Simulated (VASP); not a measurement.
# GaIr (Pm-3m) in VASP: settings compared

GaIr is run at these levels: LDA, BLYP+D3(BJ); tasks: single point, relaxation of cell and atoms.

Everything below comes from runs of VASP 6.6.1. Logs are shortened: lines on timing, memory, paths and dates and some standing lists are left out, and cuts for length are marked.

### Step 1. The cell of the first run

The structure is cubic, space group Pm-3m (No. 221). The conventional cell has a = 2.999 Å, b = 2.999 Å, c = 2.999 Å, α = 90.00°, β = 90.00°, γ = 90.00°. Ga (site symmetry m-3m) has 8 Ir at 2.60 Å and 6 Ga at 3.00 Å within 3.4 Å. Ir (site symmetry m-3m) has 8 Ga at 2.60 Å and 6 Ir at 3.00 Å within 3.4 Å.

### Step 2. Single point, LDA

Input file INCAR:

```
PREC = Accurate
ENCUT = 560
EDIFF = 1E-6
ISMEAR = 1
SIGMA = 0.1
LREAL = F
LASPH = T
NELM = 120
ALGO = Normal
ISIF = 2
LWAVE = F
LCHARG = F
NBANDS = 22
GGA_COMPAT = F
```

Input file KPOINTS:

```
regular mesh
0
Gamma
  9 9 9
```

Input file POSCAR:

```
GaIr
1.0
    2.9987088984      0.0000000000      0.0000000000
    0.0000000000      2.9987088984      0.0000000000
    0.0000000000      0.0000000000      2.9987088984
Ga Ir
1 1
Direct
    0.0000000000      0.0000000000      0.0000000000
    0.5000000000      0.5000000000      0.5000000000
```

Potentials or basis: VASP PAW LDA potentials, release 64 (Ga_d, Ir_sv_GW).

The run is started by

```sh
cat potpaw_LDA.64/Ga_d/POTCAR potpaw_LDA.64/Ir_sv_GW/POTCAR > POTCAR
mpirun -np 1 vasp_std > vasp.out
```

OUTCAR:

```text
PREC = Accurate
   ENCUT = 560
   EDIFF = 1E-6
   ISMEAR = 1
   LREAL = F
   LASPH = T
   NELM = 120
   ISIF = 2

 ion  position               nearest neighbor table
   1  0.000  0.000  0.000-   2 2.60   2 2.60   2 2.60   2 2.60   2 2.60   2 2.60   2 2.60   2 2.60

   2  0.500  0.500  0.500-   1 2.60   1 2.60   1 2.60   1 2.60   1 2.60   1 2.60   1 2.60   1 2.60

  LATTYP: Found a simple cubic cell.
 ALAT       =     2.9987088984

  Lattice vectors:

 A1 = (   2.9987088984,   0.0000000000,   0.0000000000)
 A2 = (   0.0000000000,   2.9987088984,   0.0000000000)
 A3 = (   0.0000000000,   0.0000000000,   2.9987088984)

Analysis of symmetry for initial positions (statically):
=====================================================================
 Subroutine PRICEL returns:
 Original cell was already a primitive cell.

 Routine SETGRP: Setting up the symmetry group for a
 simple cubic supercell.

 Subroutine GETGRP returns: Found 48 space group operations
 (whereof 48 operations were pure point group operations)
 out of a pool of 48 trial point group operations.

The static configuration has the point symmetry O_h .

Analysis of symmetry for dynamics (positions and initial velocities):
=====================================================================
 Subroutine PRICEL returns:
 Original cell was already a primitive cell.

 Routine SETGRP: Setting up the symmetry group for a
 simple cubic supercell.

 Subroutine GETGRP returns: Found 48 space group operations
 (whereof 48 operations were pure point group operations)
 out of a pool of 48 trial point group operations.

The dynamic configuration has the point symmetry O_h .

 Subroutine INISYM returns: Found 48 space group operations
 (whereof 48 operations are pure point group operations),
 and found     1 'primitive' translations

----------------------------------------------------------------------------------------

                                     Primitive cell

  volume of cell :      26.9652

  direct lattice vectors                    reciprocal lattice vectors
     2.998708898  0.000000000  0.000000000     0.333476851  0.000000000  0.000000000
     0.000000000  2.998708898  0.000000000     0.000000000  0.333476851  0.000000000
     0.000000000  0.000000000  2.998708898     0.000000000  0.000000000  0.333476851

  length of vectors
     2.998708898  2.998708898  2.998708898     0.333476851  0.333476851  0.333476851

  position of ions in fractional coordinates (direct lattice)
     0.000000000  0.000000000  0.000000000
     0.500000000  0.500000000  0.500000000

  ion indices of the primitive-cell ions
   primitive index   ion index
                 1           1
                 2           2

----------------------------------------------------------------------------------------

 KPOINTS: regular mesh

Automatic generation of k-mesh.
 Grid dimensions read from file:
 generate k-points for:    9    9    9

 Generating k-lattice:

  Cartesian coordinates                     Fractional coordinates (reciprocal lattice)
     0.037052983  0.000000000  0.000000000     0.111111111  0.000000000  0.000000000
     0.000000000  0.037052983  0.000000000     0.000000000  0.111111111  0.000000000
     0.000000000  0.000000000  0.037052983     0.000000000  0.000000000  0.111111111

  Length of vectors
     0.037052983  0.037052983  0.037052983

  Shift w.r.t. Gamma in fractional coordinates (k-lattice)
     0.000000000  0.000000000  0.000000000

 Subroutine IBZKPT returns following result:
 ===========================================

 Found     35 irreducible k-points:

 Following reciprocal coordinates:
            Coordinates               Weight
  0.000000  0.000000  0.000000      1.000000
  0.111111  0.000000  0.000000      6.000000
  0.222222  0.000000  0.000000      6.000000
  0.333333  0.000000  0.000000      6.000000
  0.444444  0.000000  0.000000      6.000000
  0.111111  0.111111  0.000000     12.000000
[... 16 lines left out ...]
  0.333333  0.333333  0.111111     24.000000
  0.444444  0.333333  0.111111     48.000000
 [... further k-points ...]
   k-points           NKPTS =     35   k-points in BZ     NKDIM =     35   number of bands    NBANDS=     22
   number of dos      NEDOS =    301   number of ions     NIONS =      2
   total plane-waves  NPLWV =  13824
   dimension x,y,z NGX =    24 NGY =   24 NGZ =   24
   dimension x,y,z NGXF=    48 NGYF=   48 NGZF=   48
   ions per type =               1   1
   NGX,Y,Z   is equivalent  to a cutoff of  13.31, 13.31, 13.31 a.u.
   NGXF,Y,Z  is equivalent  to a cutoff of  26.61, 26.61, 26.61 a.u.
 SYSTEM =  unknown system
   PREC   = accura    normal or accurate (medium, high low for compatibility)
   ISTART =      0    job   : 0-new  1-cont  2-samecut
   ICHARG =      2    charge: 1-file 2-atom 10-const
   ISPIN  =      1    spin polarized calculation?
   LNONCOLLINEAR =      F non collinear calculations
   LSORBIT =      F    spin-orbit coupling
   LASPH  =      T    aspherical Exc in radial PAW
   ENCUT  =  560.0 eV  41.16 Ry    6.42 a.u.   5.79  5.79  5.79*2*pi/ulx,y,z
   NELM   =    120;   NELMIN=  2; NELMDL= -5     # of ELM steps
   EDIFF  = 0.1E-05   stopping-criterion for ELM
   LREAL  =      F    real-space projection
   EDIFFG = 0.1E-04   stopping-criterion for IOM
   NSW    =      0    number of steps for IOM
   IBRION =     -1    ionic relax: 0-MD 1-quasi-New 2-CG
   NFREE  =      0    steps in history (QN), initial steepest desc. (CG)
   ISIF   =      2    stress and relaxation
   ISYM   =      2    0-nonsym 1-usesym 2-fastsym
   POTIM  = 0.5000    time-step for ionic-motion
   TEBEG  =    0.0;   TEEND  =   0.0 temperature during run
   PSTRESS=    0.0 pullay stress
   NELECT =      30.0000    total number of electrons
   NUPDOWN=      -1.0000    fix difference up-down
   EMIN   =  10.00;   EMAX   =-10.00  energy-range for DOS
   EFERMI =   0.00;   METHOD = LEGACY
   ISMEAR =     1;   SIGMA  =   0.10  broadening in eV -4-tet -1-fermi 0-gaus
   EFERMI_NEDOS =   21; number of points for ismear=-14 and -15
   IALGO  =     38    algorithm
   IMIX   =      4    mixing-type and parameters
     AMIX     =   0.40;   BMIX     =  1.00
     AMIX_MAG =   1.60;   BMIX_MAG =  1.00
  volume/ion in A,a.u.               =      13.48        90.98
  Fermi-wavevector in a.u.,A,eV,Ry     =   1.696345  3.205628 39.151956  2.877588
  Thomas-Fermi vector in A             =   2.777225
   LORBIT       =      0    0 simple, 1 ext, 2 COOP (PROOUT), +10 PAW based schemes
   GGA     = CA    functional components
   LHFCALC =     F    Hartree Fock is set to
   AEXX    =    0.0000 exact exchange contribution
   IVDW    =     0    specifies the selected vdW correction
   LEPSILON=     F    determine dielectric tensor
   LRPA    =     F    only Hartree local field effects (RPA)
 non-spin polarized calculation
 Methfessel and Paxton  Order N= 1 SIGMA  =   0.10
  energy-cutoff  :      560.00
  volume of cell :       26.97
 maximum number of plane-waves:       820
 NGX is ok and might be reduce to    24
   NGX = 11   NGY = 11   NGZ = 11

 number of electron      30.0000004 magnetization

 Free energy of the ion-electron system (eV)
  ---------------------------------------------------
  ext. energy  EPLUGINS =         0.00000000
  ---------------------------------------------------
  free energy    TOTEN  =       -15.32367755 eV

  energy without entropy =      -15.32326012  energy(sigma->0) =      -15.32353841

 E-fermi :  11.2415     XC(G=0): -14.1527

 val. band max:       11.2048342502   @ k =   0.4444   0.4444   0.3333
 cond. band min:      11.2542600794   @ k =   0.4444   0.4444   0.0000
 fundamental gap:      0.0494258292
 Fermi energy:        11.2415168589

 k-point     1 :       0.0000    0.0000    0.0000
  band No.  band energies     occupation
      1     -80.9151      2.00000
      2     -37.9740      2.00000
      3     -37.9740      2.00000
      4     -37.9740      2.00000
      5      -4.3851      2.00000
      6      -4.3851      2.00000
[... 14 lines left out ...]
     21      24.1412      0.00000
     22      29.1308      0.00000

 k-point     2 :       0.1111    0.0000    0.0000
  band No.  band energies     occupation
      1     -80.9147      2.00000
      2     -37.9928      2.00000
      3     -37.9727      2.00000
      4     -37.9727      2.00000
      5      -4.3767      2.00000
      6      -4.3548      2.00000
[... 14 lines left out ...]
     21      25.0474      0.00000
     22      29.2692      0.00000

 k-point     3 :       0.2222    0.0000    0.0000
  band No.  band energies     occupation
      1     -80.9129      2.00000
      2     -38.0402      2.00000
      3     -37.9686      2.00000
      4     -37.9686      2.00000
      5      -4.3554      2.00000
      6      -4.2792      2.00000
[... 14 lines left out ...]
     21      27.8879      0.00000
     22      28.6092      0.00000

 k-point     4 :       0.3333    0.0000    0.0000
  band No.  band energies     occupation
      1     -80.9115      2.00000
      2     -38.0939      2.00000
      3     -37.9645      2.00000
      4     -37.9645      2.00000
      5      -4.3312      2.00000
      6      -4.1950      2.00000
[... 14 lines left out ...]
     21      26.3599      0.00000
     22      26.3599      0.00000

 k-point     5 :       0.4444    0.0000    0.0000
  band No.  band energies     occupation
      1     -80.9101      2.00000
      2     -38.1280      2.00000
      3     -37.9616      2.00000
      4     -37.9616      2.00000
      5      -4.3154      2.00000
      6      -4.1648      2.00000
[... 417 lines left out ...]
 k-point    22 :       0.4444    0.2222    0.1111
  band No.  band energies     occupation
      1     -80.9069      2.00000
      2     -38.1183      2.00000
      3     -38.0234      2.00000
      4     -37.9740      2.00000
      5      -4.2722      2.00000
      6      -4.2462      2.00000
[... 14 lines left out ...]
     21      24.0028      0.00000
     22      26.9910      0.00000

 k-point    23 :       0.3333    0.3333    0.1111
  band No.  band energies     occupation
      1     -80.9066      2.00000
      2     -38.0799      2.00000
      3     -38.0777      2.00000
      4     -37.9726      2.00000
      5      -4.2981      2.00000
      6      -4.2354      2.00000
[... 14 lines left out ...]
     21      24.8677      0.00000
     22      25.8108      0.00000

 k-point    24 :       0.4444    0.3333    0.1111
  band No.  band energies     occupation
      1     -80.9052      2.00000
      2     -38.1122      2.00000
      3     -38.0748      2.00000
      4     -37.9696      2.00000
      5      -4.3343      2.00000
      6      -4.2286      2.00000
[... 14 lines left out ...]
     21      23.7739      0.00000
     22      27.3549      0.00000

 [... further k-points ...]
[... 5 lines left out ...]
  --------------------------------------------------------------------------------------
  -------------------------------------------------------------------------------------
  Total        0.0279453      0.0279453      0.0279453     -0.0000000     -0.0000000      0.0000000
  in kB        1.6604122      1.6604122      1.6604122     -0.0000000     -0.0000000      0.0000000
  external PRESSURE =       1.6604122 kB  Pullay stress =       0.0000000 kB

 VOLUME and BASIS-vectors are now :
 -----------------------------------------------------------------------------
  energy-cutoff  :      560.00
  volume of cell :       26.97
      direct lattice vectors                 reciprocal lattice vectors
     2.998708898  0.000000000  0.000000000     0.333476851  0.000000000  0.000000000
     0.000000000  2.998708898  0.000000000     0.000000000  0.333476851  0.000000000
     0.000000000  0.000000000  2.998708898     0.000000000  0.000000000  0.333476851

 POSITION                                       TOTAL-FORCE (eV/Angst)
 -----------------------------------------------------------------------------------
      0.00000      0.00000      0.00000         0.000000      0.000000      0.000000
      1.49935      1.49935      1.49935         0.000000      0.000000      0.000000
 -----------------------------------------------------------------------------------
    total drift:                                0.000000      0.000000     -0.000000

  FREE ENERGIE OF THE ION-ELECTRON SYSTEM (eV)
  ---------------------------------------------------
  free  energy   TOTEN  =       -15.3236775519 eV

  energy  without entropy=      -15.3232601170  energy(sigma->0) =      -15.32353841
```

Wall time 7 s (1 thread of Intel Xeon 6975P-C (Granite Rapids), shared host); peak memory 0.15 GiB.

Results:

| Property | Result |
| --- | --- |
| Free energy | -15.3237 eV |
| Pressure | 0.2 GPa |

Levels at points of the mesh, in eV from the Fermi level:
```
           k point  band 11  band 12  band 13  band 14  band 15  band 16  band 17  band 18  band 19  band 20
(0.00, 0.00, 0.00)    -5.22    -5.22    -1.39    -1.39    -1.39     3.89     3.89     3.89     9.55    12.90
```

Caveat: spin-orbit coupling is left out, which moves the levels of the heavy elements.

### Step 3. Relaxation of cell and atoms, BLYP+D3(BJ)

This run uses another cell than the first one, of 13.55 Å³/atom.

Input file INCAR:

```
  AGGAC = 1.0
  AGGAX = 1.0
  ALDAC = 0.0
  ALDAX = 1.0
  ALGO = Normal
  EDIFF = 1E-7
  EDIFFG = -0.01
  ENCUT = 560
  GGA = B5
  GGA_COMPAT = F
  IBRION = 2
  ISIF = 3
  ISMEAR = 1
  IVDW = 12
  LASPH = T
  LCHARG = F
  LREAL = F
  LWAVE = F
  NELM = 120
  NELMIN = 4
  NSW = 50
  PREC = Accurate
  SIGMA = 0.1
  VDW_A1 = 0.4298
  VDW_A2 = 4.2359
  VDW_S6 = 1.0
  VDW_S8 = 2.6996
```

Input file KPOINTS:

```
k-points
0
Gamma
  9 9 9
```

Input file POSCAR:

```
GaIr
1.0
    3.0040000000      0.0000000000      0.0000000000
    0.0000000000      3.0040000000      0.0000000000
    0.0000000000      0.0000000000      3.0040000000
Ga Ir
1 1
Direct
    0.0000000000      0.0000000000      0.0000000000
    0.5000000000      0.5000000000      0.5000000000
```

Potentials or basis: VASP PAW PBE potentials, release 64 (Ga_d, Ir_sv_GW).

The run is started by

```sh
cat potpaw_PBE.64/Ga_d/POTCAR potpaw_PBE.64/Ir_sv_GW/POTCAR > POTCAR
mpirun -np 1 vasp_std > vasp.out
```

Wall time 75 s (1 thread of Intel Xeon Platinum 8488C (Sapphire Rapids), shared host); peak memory 0.17 GiB.

The run converged. Its results:

```yaml
Free_energy: -13.3023 eV
Relaxed_volume: 14.01 Å³/atom
Relaxed_cell: a = 3.037 Å, b = 3.037 Å, c = 3.037 Å, α = 90.00°, β = 90.00°, γ = 90.00°
Space_group_after_relaxing_to_0.1_Å: Pm-3m (No. 221)
Energy_gained_by_relaxing: 11.4 meV/atom
Ionic_steps: 4
Pressure_after_relaxing: 0.1 GPa
Dispersion_energy_per_atom: -1.326 eV
```

Step by step:
```csv
step,energy change (eV),largest force (eV/Å),pressure (GPa),volume (Å³)
1,0.0000,0.0000,8.29,27.11
2,0.0619,0.0000,-13.11,29.95
3,-0.0229,0.0000,-0.18,28.04
4,-0.0229,0.0000,0.10,28.02
```

Final structure:
```cif
data_structure
_symmetry_space_group_name_H-M 'P 1'
_symmetry_Int_Tables_number 1
_cell_length_a 3.0372
_cell_length_b 3.0372
_cell_length_c 3.0372
_cell_angle_alpha 90.000
_cell_angle_beta 90.000
_cell_angle_gamma 90.000
_cell_volume 28.02
loop_
_atom_site_label
_atom_site_type_symbol
_atom_site_fract_x
_atom_site_fract_y
_atom_site_fract_z
_atom_site_occupancy
Ga1 Ga 0.00000 0.00000 0.00000 1
Ir1 Ir 0.50000 0.50000 0.50000 1
```

Levels at points of the mesh, in eV from the Fermi level:
```
           k point  band 13  band 14  band 15  band 16  band 17  band 18
(0.00, 0.00, 0.00)    -1.35    -1.35    -1.35     3.97     3.97     3.97
```

Caveat: the dispersion term is far too large for a dense solid, which distorts pressure and volume; the PAW data sets were made with another functional, which shifts forces and pressure a little; spin-orbit coupling is left out, which moves the levels of the heavy elements. Zero-point motion and thermal expansion aren't in these numbers.

### Step 4. Single point, BLYP+D3(BJ)

This run uses another cell than the first one, of 14.00 Å³/atom.

Input file INCAR:

```
PREC = Accurate
ENCUT = 560
EDIFF = 1E-6
ISMEAR = 1
SIGMA = 0.1
LREAL = F
LASPH = T
NELM = 120
ALGO = Normal
ISIF = 2
LWAVE = F
LCHARG = F
GGA = B5
ALDAX = 1.0
AGGAX = 1.0
AGGAC = 1.0
ALDAC = 0.0
IVDW = 12
VDW_S6 = 1.0
VDW_S8 = 2.6996
VDW_A1 = 0.4298
VDW_A2 = 4.2359
NBANDS = 22
GGA_COMPAT = F
```

Input file KPOINTS:

```
Automatic mesh
0
Gamma
  9 9 9
```

Input file POSCAR:

```
GaIr
1.0
    3.0369493952      0.0000000000      0.0000000000
    0.0000000000      3.0369493952      0.0000000000
    0.0000000000      0.0000000000      3.0369493952
Ga Ir
1 1
Direct
    0.0000000000      0.0000000000      0.0000000000
    0.5000000000      0.5000000000      0.5000000000
```

The run is started by

```sh
cat potpaw_PBE.64/Ga_d/POTCAR potpaw_PBE.64/Ir_sv_GW/POTCAR > POTCAR
mpirun -np 1 vasp_std > vasp.out
```

Run time: 31 s. Hardware: 1 thread of Intel Xeon Platinum 8259CL at 2.50GHz (Skylake/Cascade Lake), shared host; peak memory 0.17 GiB.

It converged, with:

- Free energy: -13.3076 eV
- Pressure: 0.2 GPa
- Dispersion energy per atom: -1.326 eV

Levels at points of the mesh, in eV from the Fermi level:
| k point | band 12 | band 13 | band 14 | band 15 | band 16 | band 17 | band 18 | band 19 |
| --- | --- | --- | --- | --- | --- | --- | --- | --- |
| (0.00, 0.00, 0.00) | -4.86 | -1.35 | -1.35 | -1.35 | 3.97 | 3.97 | 3.97 | 8.97 |

Caveat: the dispersion term is far too large for a dense solid, which distorts pressure and volume; the PAW data sets were made with another functional, which shifts forces and pressure a little; spin-orbit coupling is left out, which moves the levels of the heavy elements.

### Step 5. The runs side by side

```csv
task,level,potentials or basis,cell,pressure (GPa)
single point,LDA,"VASP PAW LDA potentials, release 64 (Ga_d, Ir_sv_GW)","a = 2.999 Å, 2 atoms",0.2
relaxation of cell and atoms,BLYP+D3(BJ),"VASP PAW PBE potentials, release 64 (Ga_d, Ir_sv_GW)","relaxed from a = 3.004 Å, 2 atoms",0.1
single point,BLYP+D3(BJ),"VASP PAW PBE potentials, release 64 (Ga_d, Ir_sv_GW)","a = 3.037 Å, 2 atoms",0.2
```

Alike in all rows: no spin polarisation; k mesh 9 × 9 × 9; cutoff (eV) 560; smearing methfessel-paxton 0.1 eV.

Caveats: spin-orbit coupling is left out, which moves the levels of the heavy elements; the dispersion term is far too large for a dense solid, which distorts pressure and volume (at least some runs); the PAW data sets were made with another functional, which shifts forces and pressure a little (at least some runs).

Absolute energies hang on the potentials; compare differences alone.
